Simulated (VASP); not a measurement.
# YSi2Os2 (I4/mmm) in VASP: single point with r2SCAN

Aim: the single point of YSi2Os2 with r2SCAN.

Everything below comes from runs of VASP 6.6.1. Logs are shortened: lines on timing, memory, paths and dates and some standing lists are left out, and cuts for length are marked.

## Step 1: The cell of the first run

The structure is tetragonal, space group I4/mmm (No. 139). Conventional cell: a = 4.101 Å, b = 4.101 Å, c = 9.610 Å, α = 90.00°, β = 90.00°, γ = 90.00°. Within 4.2 Å of Y (site symmetry 4/mmm) lie 10 Si at 3.14 to 3.60 Å and 8 Os at 3.16 Å and 4 Y at 4.10 Å. Os (site symmetry -4m2) has 4 Si at 2.38 Å and 4 Os at 2.90 Å and 4 Y at 3.16 Å within 3.2 Å. Si (site symmetry 4mm) has 4 Os at 2.38 Å and 1 Si at 2.40 Å and 4 Y at 3.14 Å within 3.2 Å.

## Step 2: Single point, r2SCAN

The input, POSCAR:

```
YSi2Os2
1.0
    0.0000000000      4.1008760000      0.0000000000
    4.1008760000      0.0000000000      0.0000000000
    2.0504380000      2.0504380000     -4.8049490000
Y Os Si
1 2 2
Direct
    0.0000000000      0.0000000000      0.0000000000
    0.7500000000      0.2500000000      0.5000000000
    0.2500000000      0.7500000000      0.5000000000
    0.3750000000      0.3750000000      0.2500000000
    0.6250000000      0.6250000000      0.7500000000
```

The input, INCAR.step1:

```
PREC = Accurate
ENCUT = 620
ISMEAR = -1
SIGMA = 0.1
LREAL = False
LASPH = True
NELM = 120
NBANDS = 34
GGA = PE
ALGO = Normal
EDIFF = 1E-5
LWAVE = True
LCHARG = False
GGA_COMPAT = False
```

The input, INCAR.step2:

```
PREC = Accurate
ENCUT = 620
EDIFF = 1E-6
ISMEAR = -1
SIGMA = 0.1
LREAL = False
LASPH = True
NELM = 120
ALGO = Normal
ISIF = 2
LWAVE = False
LCHARG = False
METAGGA = R2SCAN
LMIXTAU = True
NBANDS = 34
ISTART = 1
GGA_COMPAT = False
```

The input, KPOINTS:

```
Automatic mesh
0
Gamma
  9 9 9
```

Potentials or basis: VASP PAW PBE potentials, release 64 (Y_sv, Os_sv_GW, Si).

On the command line:

```console
$ cat potpaw_PBE.64/Y_sv/POTCAR potpaw_PBE.64/Os_sv_GW/POTCAR potpaw_PBE.64/Si/POTCAR > POTCAR
$ cp INCAR.step1 INCAR
$ mpirun -np 1 vasp_std > vasp.out
$ cp INCAR.step2 INCAR
$ mpirun -np 1 vasp_std > vasp.out
```

OUTCAR:

```text
PREC = Accurate
   ENCUT = 620
   EDIFF = 1E-6
   ISMEAR = -1
   LREAL = False
   LASPH = True
   NELM = 120
   ISIF = 2
   METAGGA = R2SCAN
   ISTART = 1

 ion  position               nearest neighbor table
   1  0.000  0.000  0.000-   5 3.14   5 3.14   5 3.14   4 3.14   5 3.14   4 3.14   4 3.14   4 3.14
                             3 3.16   2 3.16   3 3.16   2 3.16   2 3.16   3 3.16   3 3.16   2 3.16
   2  0.750  0.250  0.500-   4 2.38   4 2.38   5 2.38   5 2.38   3 2.90   3 2.90   3 2.90   3 2.90
                             1 3.16   1 3.16   1 3.16   1 3.16
   3  0.250  0.750  0.500-   4 2.38   4 2.38   5 2.38   5 2.38   2 2.90   2 2.90   2 2.90   2 2.90
                             1 3.16   1 3.16   1 3.16   1 3.16
   4  0.375  0.375  0.250-   2 2.38   3 2.38   3 2.38   2 2.38   5 2.40   1 3.14   1 3.14   1 3.14
                             1 3.14   1 3.60
   5  0.625  0.625  0.750-   3 2.38   2 2.38   2 2.38   3 2.38   4 2.40   1 3.14   1 3.14   1 3.14
                             1 3.14   1 3.60

  LATTYP: Found a body centered tetragonal cell.
 ALAT       =     4.1008760000
 C/A-ratio  =     2.3433768785

  Lattice vectors:

 A1 = (  -2.0504380000,   2.0504380000,   4.8049490000)
 A2 = (   2.0504380000,  -2.0504380000,   4.8049490000)
 A3 = (   2.0504380000,   2.0504380000,  -4.8049490000)

Analysis of symmetry for initial positions (statically):
=====================================================================
 Subroutine PRICEL returns:
 Original cell was already a primitive cell.

 Routine SETGRP: Setting up the symmetry group for a
 body centered tetragonal supercell.

 Subroutine GETGRP returns: Found 16 space group operations
 (whereof 16 operations were pure point group operations)
 out of a pool of 16 trial point group operations.

The static configuration has the point symmetry D_4h.

Analysis of symmetry for dynamics (positions and initial velocities):
=====================================================================
 Subroutine PRICEL returns:
 Original cell was already a primitive cell.

 Routine SETGRP: Setting up the symmetry group for a
 body centered tetragonal supercell.

 Subroutine GETGRP returns: Found 16 space group operations
 (whereof 16 operations were pure point group operations)
 out of a pool of 16 trial point group operations.

The dynamic configuration has the point symmetry D_4h.

 Subroutine INISYM returns: Found 16 space group operations
 (whereof 16 operations are pure point group operations),
 and found     1 'primitive' translations

----------------------------------------------------------------------------------------

                                     Primitive cell

  volume of cell :      80.8057

  direct lattice vectors                    reciprocal lattice vectors
     0.000000000  4.100876000  0.000000000     0.000000000  0.243850338  0.104059377
     4.100876000  0.000000000  0.000000000     0.243850338  0.000000000  0.104059377
     2.050438000  2.050438000 -4.804949000     0.000000000  0.000000000 -0.208118754

  length of vectors
     4.100876000  4.100876000  5.612141024     0.265125143  0.265125143  0.208118754

  position of ions in fractional coordinates (direct lattice)
     0.000000000  0.000000000  0.000000000
     0.750000000  0.250000000  0.500000000
     0.250000000  0.750000000  0.500000000
     0.375000000  0.375000000  0.250000000
     0.625000000  0.625000000  0.750000000

  ion indices of the primitive-cell ions
   primitive index   ion index
                 1           1
                 2           2
                 3           3
                 4           4
                 5           5

----------------------------------------------------------------------------------------

 KPOINTS: Automatic mesh

Automatic generation of k-mesh.
 Grid dimensions read from file:
 generate k-points for:    9    9    9

 Generating k-lattice:

  Cartesian coordinates                     Fractional coordinates (reciprocal lattice)
     0.000000000  0.027094482  0.011562153     0.111111111  0.000000000  0.000000000
     0.027094482  0.000000000  0.011562153     0.000000000  0.111111111  0.000000000
     0.000000000  0.000000000 -0.023124306     0.000000000  0.000000000  0.111111111

  Length of vectors
     0.029458349  0.029458349  0.023124306

  Shift w.r.t. Gamma in fractional coordinates (k-lattice)
     0.000000000  0.000000000  0.000000000

 Subroutine IBZKPT returns following result:
 ===========================================

 Found     75 irreducible k-points:

 Following reciprocal coordinates:
            Coordinates               Weight
  0.000000  0.000000  0.000000      1.000000
  0.111111  0.000000  0.000000      8.000000
  0.222222  0.000000 -0.000000      8.000000
  0.333333  0.000000 -0.000000      8.000000
  0.444444  0.000000 -0.000000      8.000000
  0.111111  0.111111  0.000000      8.000000
[... 16 lines left out ...]
 -0.333333  0.333333  0.000000      4.000000
  0.444444  0.444444 -0.000000      8.000000
 [... further k-points ...]
   k-points           NKPTS =     75   k-points in BZ     NKDIM =     75   number of bands    NBANDS=     34
   number of dos      NEDOS =    301   number of ions     NIONS =      5
   total plane-waves  NPLWV =  62208
   dimension x,y,z NGX =    36 NGY =   36 NGZ =   48
   dimension x,y,z NGXF=    72 NGYF=   72 NGZF=   96
   ions per type =               1   2   2
   NGX,Y,Z   is equivalent  to a cutoff of  14.59, 14.59, 14.22 a.u.
   NGXF,Y,Z  is equivalent  to a cutoff of  29.19, 29.19, 28.44 a.u.
 SYSTEM =  unknown system
   PREC   = accura    normal or accurate (medium, high low for compatibility)
   ISTART =      1    job   : 0-new  1-cont  2-samecut
   ICHARG =      0    charge: 1-file 2-atom 10-const
   ISPIN  =      1    spin polarized calculation?
   LNONCOLLINEAR =      F non collinear calculations
   LSORBIT =      F    spin-orbit coupling
   LASPH  =      T    aspherical Exc in radial PAW
   ENCUT  =  620.0 eV  45.57 Ry    6.75 a.u.   8.33  8.33 11.39*2*pi/ulx,y,z
   NELM   =    120;   NELMIN=  2; NELMDL=  0     # of ELM steps
   EDIFF  = 0.1E-05   stopping-criterion for ELM
   LREAL  =      F    real-space projection
   EDIFFG = 0.1E-04   stopping-criterion for IOM
   NSW    =      0    number of steps for IOM
   IBRION =     -1    ionic relax: 0-MD 1-quasi-New 2-CG
   NFREE  =      0    steps in history (QN), initial steepest desc. (CG)
   ISIF   =      2    stress and relaxation
   ISYM   =      2    0-nonsym 1-usesym 2-fastsym
   POTIM  = 0.5000    time-step for ionic-motion
   TEBEG  =    0.0;   TEEND  =   0.0 temperature during run
   PSTRESS=    0.0 pullay stress
   NELECT =      51.0000    total number of electrons
   NUPDOWN=      -1.0000    fix difference up-down
   EMIN   =  10.00;   EMAX   =-10.00  energy-range for DOS
   EFERMI =   0.00;   METHOD = LEGACY
   ISMEAR =    -1;   SIGMA  =   0.10  broadening in eV -4-tet -1-fermi 0-gaus
   EFERMI_NEDOS =   21; number of points for ismear=-14 and -15
   IALGO  =     38    algorithm
   IMIX   =      4    mixing-type and parameters
     AMIX     =   0.40;   BMIX     =  1.00
     AMIX_MAG =   1.60;   BMIX_MAG =  1.00
  volume/ion in A,a.u.               =      16.16       109.06
  Fermi-wavevector in a.u.,A,eV,Ry     =   1.404271  2.653687 26.830369  1.971977
  Thomas-Fermi vector in A             =   2.526849
   LORBIT       =      0    0 simple, 1 ext, 2 COOP (PROOUT), +10 PAW based schemes
   METAGGA = R2SCAN    functional components
   LHFCALC =     F    Hartree Fock is set to
   AEXX    =    0.0000 exact exchange contribution
   IVDW    =     0    specifies the selected vdW correction
   LEPSILON=     F    determine dielectric tensor
   LRPA    =     F    only Hartree local field effects (RPA)
 non-spin polarized calculation
  energy-cutoff  :      620.00
  volume of cell :       80.81
 maximum number of plane-waves:      2871
 NGX is ok and might be reduce to    36
   NGX = 17   NGY = 17   NGZ = 23

 number of electron      51.0000001 magnetization

 Free energy of the ion-electron system (eV)
  ---------------------------------------------------
  ext. energy  EPLUGINS =         0.00000000
  ---------------------------------------------------
  free energy    TOTEN  =      -149.94756468 eV

  energy without entropy =     -149.85835950  energy(sigma->0) =     -149.90296209

 E-fermi :   9.1168     XC(G=0): -13.0263

 val. band max:        9.1145840112   @ k =   0.3333   0.3333  -0.0000
 cond. band min:       9.1174064230   @ k =   0.4444   0.0000   0.1111
 fundamental gap:      0.0028224117
 Fermi energy:         9.1168100850

 k-point     1 :       0.0000    0.0000    0.0000
  band No.  band energies     occupation
      1     -78.3086      2.00000
      2     -78.2776      2.00000
      3     -37.3387      2.00000
      4     -37.3387      2.00000
      5     -37.0879      2.00000
      6     -37.0455      2.00000
[... 26 lines left out ...]
     33      14.7946      0.00000
     34      15.1467      0.00000

 k-point     2 :       0.1111    0.0000    0.0000
  band No.  band energies     occupation
      1     -78.3077      2.00000
      2     -78.2787      2.00000
      3     -37.3310      2.00000
      4     -37.3302      2.00000
      5     -37.0858      2.00000
      6     -37.0555      2.00000
[... 26 lines left out ...]
     33      14.8140      0.00000
     34      15.1150      0.00000

 k-point     3 :       0.2222    0.0000   -0.0000
  band No.  band energies     occupation
      1     -78.3049      2.00000
      2     -78.2813      2.00000
      3     -37.3080      2.00000
      4     -37.3050      2.00000
      5     -37.0838      2.00000
      6     -37.0803      2.00000
[... 26 lines left out ...]
     33      15.0883      0.00000
     34      15.8794      0.00000
[... 704 lines left out ...]
 k-point    23 :      -0.3333    0.3333    0.0000
  band No.  band energies     occupation
      1     -78.2969      2.00000
      2     -78.2892      2.00000
      3     -37.3707      2.00000
      4     -37.2999      2.00000
      5     -37.0975      2.00000
      6     -37.0597      2.00000
[... 26 lines left out ...]
     33      15.0548      0.00000
     34      15.2442      0.00000

 k-point    24 :       0.4444    0.4444   -0.0000
  band No.  band energies     occupation
      1     -78.2935      2.00000
      2     -78.2926      2.00000
      3     -37.3814      2.00000
      4     -37.3715      2.00000
      5     -37.0522      2.00000
      6     -37.0493      2.00000
[... 26 lines left out ...]
     33      14.2203      0.00000
     34      15.1098      0.00000

 [... further k-points ...]

------------------------ aborting loop because EDIFF is reached ----------------------------------------

  FORCE on cell =-STRESS in cart. coord.  units (eV):
  Direction    XX          YY          ZZ          XY          YZ          ZX
  --------------------------------------------------------------------------------------
  -------------------------------------------------------------------------------------
  Total        2.7090636      2.7090636      2.1813972      0.0000000     -0.0000000     -0.0000000
  in kB       53.7140295     53.7140295     43.2517092      0.0000000     -0.0000000     -0.0000000
  external PRESSURE =      50.2265894 kB  Pullay stress =       0.0000000 kB

 VOLUME and BASIS-vectors are now :
 -----------------------------------------------------------------------------
  energy-cutoff  :      620.00
  volume of cell :       80.81
      direct lattice vectors                 reciprocal lattice vectors
     0.000000000  4.100876000  0.000000000     0.000000000  0.243850338  0.104059377
     4.100876000  0.000000000  0.000000000     0.243850338  0.000000000  0.104059377
     2.050438000  2.050438000 -4.804949000     0.000000000  0.000000000 -0.208118754

 POSITION                                       TOTAL-FORCE (eV/Angst)
 -----------------------------------------------------------------------------------
      0.00000      0.00000      0.00000         0.000000     -0.000000      0.000000
      2.05044      4.10088     -2.40247         0.000000      0.000000      0.000000
      4.10088      2.05044     -2.40247        -0.000000      0.000000      0.000000
      2.05044      2.05044     -1.20124         0.000000     -0.000000     -0.391474
      4.10088      4.10088     -3.60371         0.000000     -0.000000      0.391474
 -----------------------------------------------------------------------------------
    total drift:                               -0.000000      0.000000      0.000000

  FREE ENERGIE OF THE ION-ELECTRON SYSTEM (eV)
  ---------------------------------------------------
  free  energy   TOTEN  =      -149.9475646808 eV

  energy  without entropy=     -149.8583595018  energy(sigma->0) =     -149.90296209
```

Run time: 35 min. Hardware: 1 thread of AMD EPYC 7R43 (Zen 3), shared host; peak memory 0.43 GiB.

What came out:

```
Free energy            : -149.9476 eV
Pressure               : 5.0 GPa
Largest force          : 0.391 eV/Å
Band gap on the k mesh : zero (an odd number of electrons rules out a gap without spin polarisation)
```

Forces on the atoms (eV/Å):
```
Y    0.000  0.000  0.000
Os   0.000  0.000  0.000
Os   0.000  0.000  0.000
Si   0.000  0.000 -0.391
Si   0.000  0.000  0.391
```

Stress tensor (GPa, compression positive):
```
5.37 0.00 0.00
0.00 5.37 0.00
0.00 0.00 4.33
```

Caveat: the cell stands under pressure; the PAW data sets were made with another functional, which shifts forces and pressure a little; spin-orbit coupling is left out, which moves the levels of the heavy elements.
